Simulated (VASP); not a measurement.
# Si (I4/mmm) in VASP: further runs

The runs below take Si through single point, with RPBE+D4, revPBE+D3(BJ), revPBE+D4.

All numbers are computed with VASP 6.6.1; they aren't measurements. Logs are shortened: lines on timing, memory, paths and dates and some standing lists are left out, and cuts for length are marked.

## 1. The cell of the first run

The structure is tetragonal, space group I4/mmm (No. 139). The conventional cell has a = 3.248 Å, b = 3.248 Å, c = 2.529 Å, α = 90.00°, β = 90.00°, γ = 90.00°. Within 3.3 Å of Si (site symmetry 4/mmm) lie 14 Si at 2.53 to 3.25 Å.

## 2. Single point, RPBE+D4

INCAR reads:

```
PREC = Accurate
ENCUT = 520
EDIFF = 1E-6
ISMEAR = -1
SIGMA = 0.05
LREAL = F
LASPH = T
NELM = 80
ALGO = Normal
ISIF = 2
LWAVE = F
LCHARG = F
GGA = RP
IVDW = 13
NBANDS = 8
```

KPOINTS reads:

```
Automatic mesh
0
Gamma
  13 13 13
```

POSCAR reads:

```
Si
1.0
   -1.6237576061      1.6237576061      1.2647416866
    1.6237576061     -1.6237576061      1.2647416866
    1.6237576061      1.6237576061     -1.2647416866
Si
1
Direct
    0.0000000000      0.0000000000      0.0000000000
```

Potentials or basis: VASP PAW PBE potentials, release 64 (Si).

Run with:

```bash
$ cat potpaw_PBE.64/Si/POTCAR > POTCAR
$ mpirun -np 1 vasp_std > vasp.out
```

OUTCAR:

```text
PREC = Accurate
   ENCUT = 520
   EDIFF = 1E-6
   ISMEAR = -1
   LREAL = F
   LASPH = T
   NELM = 80
   ISIF = 2
   GGA = RP
   IVDW = 13

 ion  position               nearest neighbor table
   1  0.000  0.000  0.000-

  LATTYP: Found a body centered tetragonal cell.
 ALAT       =     3.2475152122
 C/A-ratio  =     0.7788980830

  Lattice vectors:

 A1 = (  -1.6237576061,   1.6237576061,   1.2647416866)
 A2 = (   1.6237576061,  -1.6237576061,   1.2647416866)
 A3 = (   1.6237576061,   1.6237576061,  -1.2647416866)

Analysis of symmetry for initial positions (statically):
=====================================================================
 Subroutine PRICEL returns:
 Original cell was already a primitive cell.

 Routine SETGRP: Setting up the symmetry group for a
 body centered tetragonal supercell.

 Subroutine GETGRP returns: Found 16 space group operations
 (whereof 16 operations were pure point group operations)
 out of a pool of 16 trial point group operations.

The static configuration has the point symmetry D_4h.

Analysis of symmetry for dynamics (positions and initial velocities):
=====================================================================
 Subroutine PRICEL returns:
 Original cell was already a primitive cell.

 Routine SETGRP: Setting up the symmetry group for a
 body centered tetragonal supercell.

 Subroutine GETGRP returns: Found 16 space group operations
 (whereof 16 operations were pure point group operations)
 out of a pool of 16 trial point group operations.

The dynamic configuration has the point symmetry D_4h.

 Subroutine INISYM returns: Found 16 space group operations
 (whereof 16 operations are pure point group operations),
 and found     1 'primitive' translations

----------------------------------------------------------------------------------------

                                     Primitive cell

  volume of cell :      13.3384

  direct lattice vectors                    reciprocal lattice vectors
    -1.623757606  1.623757606  1.264741687     0.000000000  0.307927734  0.395337645
     1.623757606 -1.623757606  1.264741687     0.307927734  0.000000000  0.395337645
     1.623757606  1.623757606 -1.264741687     0.307927734  0.307927734  0.000000000

  length of vectors
     2.621592848  2.621592848  2.621592848     0.501110111  0.501110111  0.435475577

  position of ions in fractional coordinates (direct lattice)
     0.000000000  0.000000000  0.000000000

  ion indices of the primitive-cell ions
   primitive index   ion index
                 1           1

----------------------------------------------------------------------------------------

 KPOINTS: Automatic mesh

Automatic generation of k-mesh.
 Grid dimensions read from file:
 generate k-points for:   13   13   13

 Generating k-lattice:

  Cartesian coordinates                     Fractional coordinates (reciprocal lattice)
     0.000000000  0.023686749  0.030410588     0.076923077  0.000000000  0.000000000
     0.023686749  0.000000000  0.030410588     0.000000000  0.076923077  0.000000000
     0.023686749  0.023686749  0.000000000     0.000000000  0.000000000  0.076923077

  Length of vectors
     0.038546932  0.038546932  0.033498121

  Shift w.r.t. Gamma in fractional coordinates (k-lattice)
     0.000000000  0.000000000  0.000000000

 Subroutine IBZKPT returns following result:
 ===========================================

 Found    196 irreducible k-points:

 Following reciprocal coordinates:
            Coordinates               Weight
  0.000000  0.000000  0.000000      1.000000
  0.076923  0.000000  0.000000      8.000000
  0.153846  0.000000 -0.000000      8.000000
  0.230769  0.000000  0.000000      8.000000
  0.307692  0.000000 -0.000000      8.000000
  0.384615  0.000000  0.000000      8.000000
[... 16 lines left out ...]
  0.384615  0.153846  0.000000     16.000000
  0.461538  0.153846  0.000000     16.000000
 [... further k-points ...]
   k-points           NKPTS =    196   k-points in BZ     NKDIM =    196   number of bands    NBANDS=      8
   number of dos      NEDOS =    301   number of ions     NIONS =      1
   total plane-waves  NPLWV =   8000
   dimension x,y,z NGX =    20 NGY =   20 NGZ =   20
   dimension x,y,z NGXF=    40 NGYF=   40 NGZF=   40
   ions per type =               1
   NGX,Y,Z   is equivalent  to a cutoff of  12.68, 12.68, 12.68 a.u.
   NGXF,Y,Z  is equivalent  to a cutoff of  25.37, 25.37, 25.37 a.u.
 SYSTEM =  unknown system
   PREC   = accura    normal or accurate (medium, high low for compatibility)
   ISTART =      0    job   : 0-new  1-cont  2-samecut
   ICHARG =      2    charge: 1-file 2-atom 10-const
   ISPIN  =      1    spin polarized calculation?
   LNONCOLLINEAR =      F non collinear calculations
   LSORBIT =      F    spin-orbit coupling
   LASPH  =      T    aspherical Exc in radial PAW
   ENCUT  =  520.0 eV  38.22 Ry    6.18 a.u.   4.87  4.87  4.87*2*pi/ulx,y,z
   NELM   =     80;   NELMIN=  2; NELMDL= -5     # of ELM steps
   EDIFF  = 0.1E-05   stopping-criterion for ELM
   LREAL  =      F    real-space projection
   EDIFFG = 0.1E-04   stopping-criterion for IOM
   NSW    =      0    number of steps for IOM
   IBRION =     -1    ionic relax: 0-MD 1-quasi-New 2-CG
   NFREE  =      0    steps in history (QN), initial steepest desc. (CG)
   ISIF   =      2    stress and relaxation
   ISYM   =      2    0-nonsym 1-usesym 2-fastsym
   POTIM  = 0.5000    time-step for ionic-motion
   TEBEG  =    0.0;   TEEND  =   0.0 temperature during run
   PSTRESS=    0.0 pullay stress
   NELECT =       4.0000    total number of electrons
   NUPDOWN=      -1.0000    fix difference up-down
   EMIN   =  10.00;   EMAX   =-10.00  energy-range for DOS
   EFERMI =   0.00;   METHOD = LEGACY
   ISMEAR =    -1;   SIGMA  =   0.05  broadening in eV -4-tet -1-fermi 0-gaus
   EFERMI_NEDOS =   21; number of points for ismear=-14 and -15
   IALGO  =     38    algorithm
   IMIX   =      4    mixing-type and parameters
     AMIX     =   0.40;   BMIX     =  1.00
     AMIX_MAG =   1.60;   BMIX_MAG =  1.00
  volume/ion in A,a.u.               =      13.34        90.01
  Fermi-wavevector in a.u.,A,eV,Ry     =   1.095789  2.070740 16.337230  1.200753
  Thomas-Fermi vector in A             =   2.232119
   LORBIT       =      0    0 simple, 1 ext, 2 COOP (PROOUT), +10 PAW based schemes
   GGA     = RP    functional components
   LHFCALC =     F    Hartree Fock is set to
   AEXX    =    0.0000 exact exchange contribution
   IVDW    =    13    specifies the selected vdW correction
   LEPSILON=     F    determine dielectric tensor
   LRPA    =     F    only Hartree local field effects (RPA)
 non-spin polarized calculation
  energy-cutoff  :      520.00
  volume of cell :       13.34
 maximum number of plane-waves:       378
   NGX =  9   NGY =  9   NGZ =  9

 number of electron       4.0000000 magnetization

 Free energy of the ion-electron system (eV)
  ---------------------------------------------------
  ext. energy  EPLUGINS =         0.00000000
  ---------------------------------------------------
  free energy    TOTEN  =        -4.60776257 eV

  energy without entropy =       -4.60512544  energy(sigma->0) =       -4.60644401

 E-fermi :  11.3181     XC(G=0): -11.4979

 val. band max:       11.3160577290   @ k =   0.2308   0.1538   0.0769
 cond. band min:      11.4336002293   @ k =  -0.3846   0.1538   0.0769
 fundamental gap:      0.1175425003
 Fermi energy:        11.3180732171

 k-point     1 :       0.0000    0.0000    0.0000
  band No.  band energies     occupation
      1      -3.9106      2.00000
      2      20.3557      0.00000
      3      21.4458      0.00000
      4      21.4458      0.00000
      5      23.8085      0.00000
      6      26.8354      0.00000
      7      27.5525      0.00000
      8      27.5525      0.00000

 k-point     2 :       0.0769    0.0000    0.0000
  band No.  band energies     occupation
      1      -3.6946      2.00000
      2      19.1468      0.00000
      3      20.8003      0.00000
      4      22.8844      0.00000
      5      23.3037      0.00000
      6      26.1411      0.00000
      7      26.3533      0.00000
      8      27.4827      0.00000

 k-point     3 :       0.1538    0.0000   -0.0000
  band No.  band energies     occupation
      1      -3.0480      2.00000
      2      17.8687      0.00000
      3      19.6869      0.00000
      4      20.3357      0.00000
      5      23.2418      0.00000
      6      25.4954      0.00000
      7      26.1638      0.00000
      8      28.4718      0.00000

 k-point     4 :       0.2308    0.0000    0.0000
  band No.  band energies     occupation
      1      -1.9752      2.00000
      2      16.4831      0.00000
      3      16.9423      0.00000
      4      18.9542      0.00000
      5      21.4248      0.00000
      6      24.0982      0.00000
      7      28.6795      0.00000
      8      29.3093      0.00000

 k-point     5 :       0.3077    0.0000   -0.0000
  band No.  band energies     occupation
      1      -0.4839      2.00000
      2      12.8583      0.00000
      3      16.3885      0.00000
      4      18.3559      0.00000
      5      19.7076      0.00000
      6      22.6902      0.00000
      7      29.2952      0.00000
      8      31.7383      0.00000

 k-point     6 :       0.3846    0.0000    0.0000
  band No.  band energies     occupation
      1       1.4138      2.00000
      2       9.4909      2.00000
      3      16.1979      0.00000
      4      18.0361      0.00000
      5      18.3526      0.00000
      6      21.5919      0.00000
      7      29.6190      0.00000
      8      34.2728      0.00000

 k-point     7 :       0.4615   -0.0000    0.0000
  band No.  band energies     occupation
      1       3.6807      2.00000
      2       6.4795      2.00000
      3      16.2926      0.00000
      4      17.4796      0.00000
      5      17.9210      0.00000
      6      20.9796      0.00000
      7      30.0552      0.00000
      8      33.1541      0.00000

 k-point     8 :       0.0769    0.0769    0.0000
  band No.  band energies     occupation
      1      -3.2099      2.00000
      2      18.3895      0.00000
      3      21.1229      0.00000
      4      21.3393      0.00000
      5      22.7174      0.00000
      6      23.7742      0.00000
      7      26.0152      0.00000
      8      28.2463      0.00000

 k-point     9 :       0.1538    0.0769   -0.0000
  band No.  band energies     occupation
      1      -2.2974      2.00000
      2      17.3717      0.00000
      3      17.9575      0.00000
      4      19.6890      0.00000
      5      21.8611      0.00000
      6      23.9441      0.00000
      7      26.4944      0.00000
      8      27.6753      0.00000

 k-point    10 :       0.2308    0.0769   -0.0000
  band No.  band energies     occupation
      1      -0.9634      2.00000
      2      14.2841      0.00000
      3      16.7627      0.00000
      4      17.9279      0.00000
      5      20.9413      0.00000
      6      23.1669      0.00000
      7      27.3193      0.00000
      8      28.9569      0.00000
[... 78 lines left out ...]
 k-point    18 :      -0.1538    0.0769    0.0000
  band No.  band energies     occupation
      1      -3.3702      2.00000
      2      16.4773      0.00000
      3      20.5960      0.00000
      4      22.5167      0.00000
      5      24.1889      0.00000
      6      25.6681      0.00000
      7      27.2812      0.00000
      8      28.7950      0.00000

 k-point    19 :      -0.0769    0.0769    0.0000
  band No.  band energies     occupation
      1      -3.7482      2.00000
      2      17.9329      0.00000
      3      21.5615      0.00000
      4      22.3773      0.00000
      5      25.0012      0.00000
      6      25.6302      0.00000
      7      27.1981      0.00000
      8      29.0130      0.00000

 k-point    20 :       0.1538    0.1538    0.0000
  band No.  band energies     occupation
      1      -1.1236      2.00000
      2      15.5105      0.00000
      3      16.5950      0.00000
      4      16.7389      0.00000
      5      22.6391      0.00000
      6      23.9610      0.00000
      7      26.2338      0.00000
      8      26.9928      0.00000

 k-point    21 :       0.2308    0.1538   -0.0000
  band No.  band energies     occupation
      1       0.4647      2.00000
      2      12.3838      0.00000
      3      14.5140      0.00000
      4      16.3056      0.00000
      5      22.0210      0.00000
      6      24.0270      0.00000
      7      26.1344      0.00000
      8      29.0783      0.00000

 k-point    22 :       0.3077    0.1538    0.0000
  band No.  band energies     occupation
      1       2.4526      2.00000
      2       9.1731      2.00000
      3      13.1392      0.00000
      4      16.2399      0.00000
      5      21.2006      0.00000
      6      23.9530      0.00000
      7      26.6097      0.00000
      8      32.2552      0.00000

 k-point    23 :       0.3846    0.1538    0.0000
  band No.  band energies     occupation
      1       4.7533      2.00000
      2       6.3291      2.00000
      3      12.1945      0.00000
      4      16.5334      0.00000
      5      20.5136      0.00000
      6      24.3160      0.00000
      7      27.4315      0.00000
      8      35.5059      0.00000

 k-point    24 :       0.4615    0.1538    0.0000
  band No.  band energies     occupation
      1       3.5912      2.00000
      2       7.6719      2.00000
      3      11.6626      0.00203
      4      17.1580      0.00000
      5      20.1653      0.00000
      6      25.0546      0.00000
      7      28.5789      0.00000
      8      36.0106      0.00000

 [... further k-points ...]

------------------------ aborting loop because EDIFF is reached ----------------------------------------

  DFT-D4 for vdW energy calculation

  Edisp (eV):   -0.98679

  FORCE on cell =-STRESS in cart. coord.  units (eV):
  Direction    XX          YY          ZZ          XY          YZ          ZX
  --------------------------------------------------------------------------------------
  -------------------------------------------------------------------------------------
  Total      -0.04640    -0.04640    -0.06667     0.00000     0.00000     0.00000
  in kB      -5.57384    -5.57384    -8.00804     0.00000     0.00000     0.00000
  external pressure =       -6.39 kB  Pullay stress =        0.00 kB

 VOLUME and BASIS-vectors are now :
 -----------------------------------------------------------------------------
  energy-cutoff  :      520.00
  volume of cell :       13.34
      direct lattice vectors                 reciprocal lattice vectors
    -1.623757606  1.623757606  1.264741687     0.000000000  0.307927734  0.395337645
     1.623757606 -1.623757606  1.264741687     0.307927734  0.000000000  0.395337645
     1.623757606  1.623757606 -1.264741687     0.307927734  0.307927734  0.000000000

 POSITION                                       TOTAL-FORCE (eV/Angst)
 -----------------------------------------------------------------------------------
      0.00000      0.00000      0.00000        -0.000000      0.000000      0.000000
 -----------------------------------------------------------------------------------
    total drift:                                0.000000      0.000000     -0.000000

  FREE ENERGIE OF THE ION-ELECTRON SYSTEM (eV)
  ---------------------------------------------------
  free  energy   TOTEN  =        -5.5945493927 eV

  energy  without entropy=       -5.5919122601  energy(sigma->0) =       -5.59323083
```

It took 11 s on 1 thread of Intel Xeon Platinum 8488C (Sapphire Rapids), shared host; peak memory 0.13 GiB.

What came out:

* Free energy: -5.5945 eV
* Pressure: -0.6 GPa
* Band gap on the k mesh: zero (bands 2 and 3 overlap by 13.31 eV)
* Dispersion energy per atom: -0.987 eV

Stress tensor (GPa, compression positive):
```
-0.56  0.00  0.00
 0.00 -0.56  0.00
 0.00  0.00 -0.80
```

Levels at points of the mesh, in eV from the Fermi level:
| k point | band 1 | band 2 | band 3 | band 4 | band 5 | band 6 | band 7 |
| --- | --- | --- | --- | --- | --- | --- | --- |
| (0.00, 0.00, 0.00) | -15.23 | 9.04 | 10.13 | 10.13 | 12.49 | 15.52 | 16.23 |

Caveat: the PAW data sets were made with another functional, which shifts forces and pressure a little.

## 3. Single point, revPBE+D3(BJ)

This run uses another cell than the first one, of 13.25 Å³/atom.

INCAR reads:

```
ALGO = Normal
EDIFF = 1E-7
ENCUT = 520
GGA = RE
ISIF = 2
ISMEAR = -1
IVDW = 12
LASPH = T
LCHARG = T
LELF = T
LREAL = F
LVHAR = T
LWAVE = F
NBANDS = 8
NELM = 100
PREC = Accurate
SIGMA = 0.05
```

KPOINTS reads:

```
k-points
0
Gamma
  13 13 13
```

POSCAR reads:

```
Si
1.0
   -1.6209046560      1.6209046560      1.2609747692
    1.6209046560     -1.6209046560      1.2609747692
    1.6209046560      1.6209046560     -1.2609747692
Si
1
Direct
    0.0000000000      0.0000000000      0.0000000000
```

Potentials or basis: VASP PAW PBE potentials, release 64 (Si).

Run with:

```bash
$ cat potpaw_PBE.64/Si/POTCAR > POTCAR
$ mpirun -np 1 vasp_std > vasp.out
```

Wall time 13 s (1 thread of Intel Xeon Platinum 8488C (Sapphire Rapids), shared host); peak memory 0.13 GiB.

Results (log left out):

```yaml
Free_energy: -5.5840 eV
Pressure: -0.5 GPa
Band_gap_on_the_k_mesh: zero (bands 2 and 3 overlap by 13.35 eV)
Dispersion_energy_per_atom: -0.917 eV
```

Stress tensor (GPa, compression positive):
```
-0.45  0.00  0.00
 0.00 -0.45  0.00
 0.00  0.00 -0.67
```

Levels at points of the mesh, in eV from the Fermi level:
```csv
k point,band 1,band 2,band 3,band 4,band 5,band 6,band 7
"(0.00, 0.00, 0.00)",-15.29,9.05,10.16,10.16,12.51,15.62,16.32
```

Caveat: the PAW data sets were made with another functional, which shifts forces and pressure a little.

[end of part 1 of 2]

The gap in the log of VASP goes by the Fermi energy; the results here count the filled bands.